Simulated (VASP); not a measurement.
# MgO: convergence, elastic tensor

MgO, Fm-3m (no. 225), 2 atoms in the cell. PBE, elastic tensor by finite differences; PAW potentials Mg, O (PBE set). VASP 6.6.1.

Wanted: bulk modulus within 1.5 %; shear modulus within 3 %; lowest eigenvalue of the elastic tensor within 5 %.

Geometry: relaxed with this functional.

POSCAR:
```
MgO
1.0
    0.0000000000      2.1224049086      2.1224049086
    2.1224049086      0.0000000000      2.1224049086
    2.1224049086      2.1224049086      0.0000000000
Mg O
1 1
Direct
    0.0000000000      0.0000000000      0.0000000000
    0.5000000000      0.5000000000      0.5000000000
```

The series start from Plane-wave cutoff (eV): 600; k mesh: 10x10x10; SCF threshold (eV): 1e-7; Displacements: NFREE 2, POTIM 0.015; Projectors in real space: False. Each series keeps the choices made before it, and each single choice may use up half of a tolerance.

On the elastic constants: by a convention, VASP's IBRION = 6 tables leave the cell's pressure out of the nine constants of the upper-left block (C11, C12, …, C33), while the moduli follow from the slopes of stress against strain, which include it. A cell that was relaxed at other settings is under some stress, which a low cutoff or a coarse mesh can make large. So each run's own pressure, from the first "in kB" line of its OUTCAR, was added to those nine before the moduli below were worked out. For the runs in the tables it lies between −4.8 and 0.23 GPa (negative under tension).

## Plane-wave cutoff (eV)

| Plane-wave cutoff (eV) | Bulk modulus (GPa) | Shear modulus (GPa) | Lowest eigenvalue of the elastic tensor (GPa) | Time (s) |
|---|---|---|---|---|
| 400 | 183.7 | 143 | 164.6 | 67 |
| 480 | 158.3 | 123.7 | 146.3 | 82 |
| 600 | 151.9 | 120.2 | 143.2 | 93 |
| 720 | 154 | 121.2 | 144.3 | 226 |
| 880 (reference) | 153.8 | 120.6 | 143.7 | 251 |

Chosen: 720, the loosest value from which every tighter one stays within half of the tolerance.

## k mesh

| k mesh | Bulk modulus (GPa) | Shear modulus (GPa) | Lowest eigenvalue of the elastic tensor (GPa) | Time (s) |
|---|---|---|---|---|
| 6x6x6 | 154.1 | 121.3 | 144.3 | 72 |
| 8x8x8 | 154 | 121.3 | 144.3 | 122 |
| 10x10x10 | 154 | 121.2 | 144.3 | 226 |
| 14x14x14 (reference) | 154 | 121.2 | 144.3 | 452 |

Chosen: 6x6x6.

## SCF threshold (eV)

| SCF threshold (eV) | Bulk modulus (GPa) | Shear modulus (GPa) | Lowest eigenvalue of the elastic tensor (GPa) | Time (s) |
|---|---|---|---|---|
| 0.001 | 156.2 | 117.1 | 144 | 44 |
| 0.0001 | 156 | 121.1 | 143.6 | 49 |
| 1e-5 | 154.9 | 121.2 | 144.3 | 59 |
| 1e-7 (reference) | 154.1 | 121.3 | 144.3 | 72 |

Chosen: 1e-5.

## Displacements

| Displacements | Bulk modulus (GPa) | Shear modulus (GPa) | Lowest eigenvalue of the elastic tensor (GPa) | Time (s) |
|---|---|---|---|---|
| NFREE 2, POTIM 0.015 | 154.9 | 121.2 | 144.3 | 59 |
| NFREE 4 | 152.4 | 121.2 | 144.9 | 104 |
| NFREE 1 | 144.5 | 115.6 | 144.2 | 42 |
| POTIM 0.005 | crashed | crashed | crashed | 26 |
| POTIM 0.03 | 155.4 | 122.1 | 144.5 | 81 |

Chosen: NFREE 2, POTIM 0.015; no other choice that stays within half of the tolerance saves 30 % of the time.

VASP's message at the runs that stop: IBZKPT: not all point group operations associated with the symmetry operators of the crystalline lattice are members of the point group of the reciprocal lattice.

## Projectors in real space

| Projectors in real space | Bulk modulus (GPa) | Shear modulus (GPa) | Lowest eigenvalue of the elastic tensor (GPa) | SCF iterations | Time (s) |
|---|---|---|---|---|---|
| False | 154.9 | 121.2 | 144.3 | 98 | 59 |
| Auto | 155.2 | 121.9 | 145.3 | 98 | 90 |

Chosen: False.

## All choices together

| Input | Bulk modulus (GPa) | Shear modulus (GPa) | Lowest eigenvalue of the elastic tensor (GPa) | Time (s) |
|---|---|---|---|---|
| program defaults, k mesh 6x6x6 (naive) | 183.9 | 139.5 | 158.8 | 8.9 |
| chosen settings | 154.9 | 121.2 | 144.3 | 59 |
| reference settings throughout | 153.8 | 120.6 | 143.7 | 605 |

The tolerance is met.

## The input

INCAR:
```
PREC = Accurate ; ENCUT = 720
EDIFF = 1E-5 ; ISMEAR = 0
SIGMA = 0.02 ; LREAL = F
LASPH = T ; ALGO = Normal
NELM = 120 ; LWAVE = F
LCHARG = F ; GGA = PE
IBRION = 6 ; NFREE = 2
POTIM = 0.015 ; NSW = 1
ISIF = 3 ; KPAR = 2
```

KPOINTS:
```
Automatic mesh
0
Gamma
  6 6 6
  0 0 0
```

Commands:
```
cat potpaw_PBE.64/Mg/POTCAR potpaw_PBE.64/O/POTCAR > POTCAR
mpirun -np 2 vasp_std > vasp.out
```

Limits: differences of forces, stresses or dipoles magnify SCF noise, so a threshold of 1e-7 eV is safer than a looser one that happens to pass; the cell was relaxed beforehand at a higher cutoff and on a dense mesh; whether these settings would do for relaxing it wasn't tried.

The chosen input took VASP 6.6.1 59 s on 2 cores (Intel Xeon Platinum 8375C @ 2.90GHz (Ice Lake)), a shared host.

## An input that fails: one k point for a small cell

It runs to its end, but against the unchanged starting input it is off by 84 % in the bulk modulus, 66 % in the shear modulus, 66 % in the lowest eigenvalue of the elastic tensor.

k mesh: 10 × 10 × 10 becomes 1 × 1 × 1.

Changes against the starting input:
```
- KPAR = 2
+ KPAR = 1
```
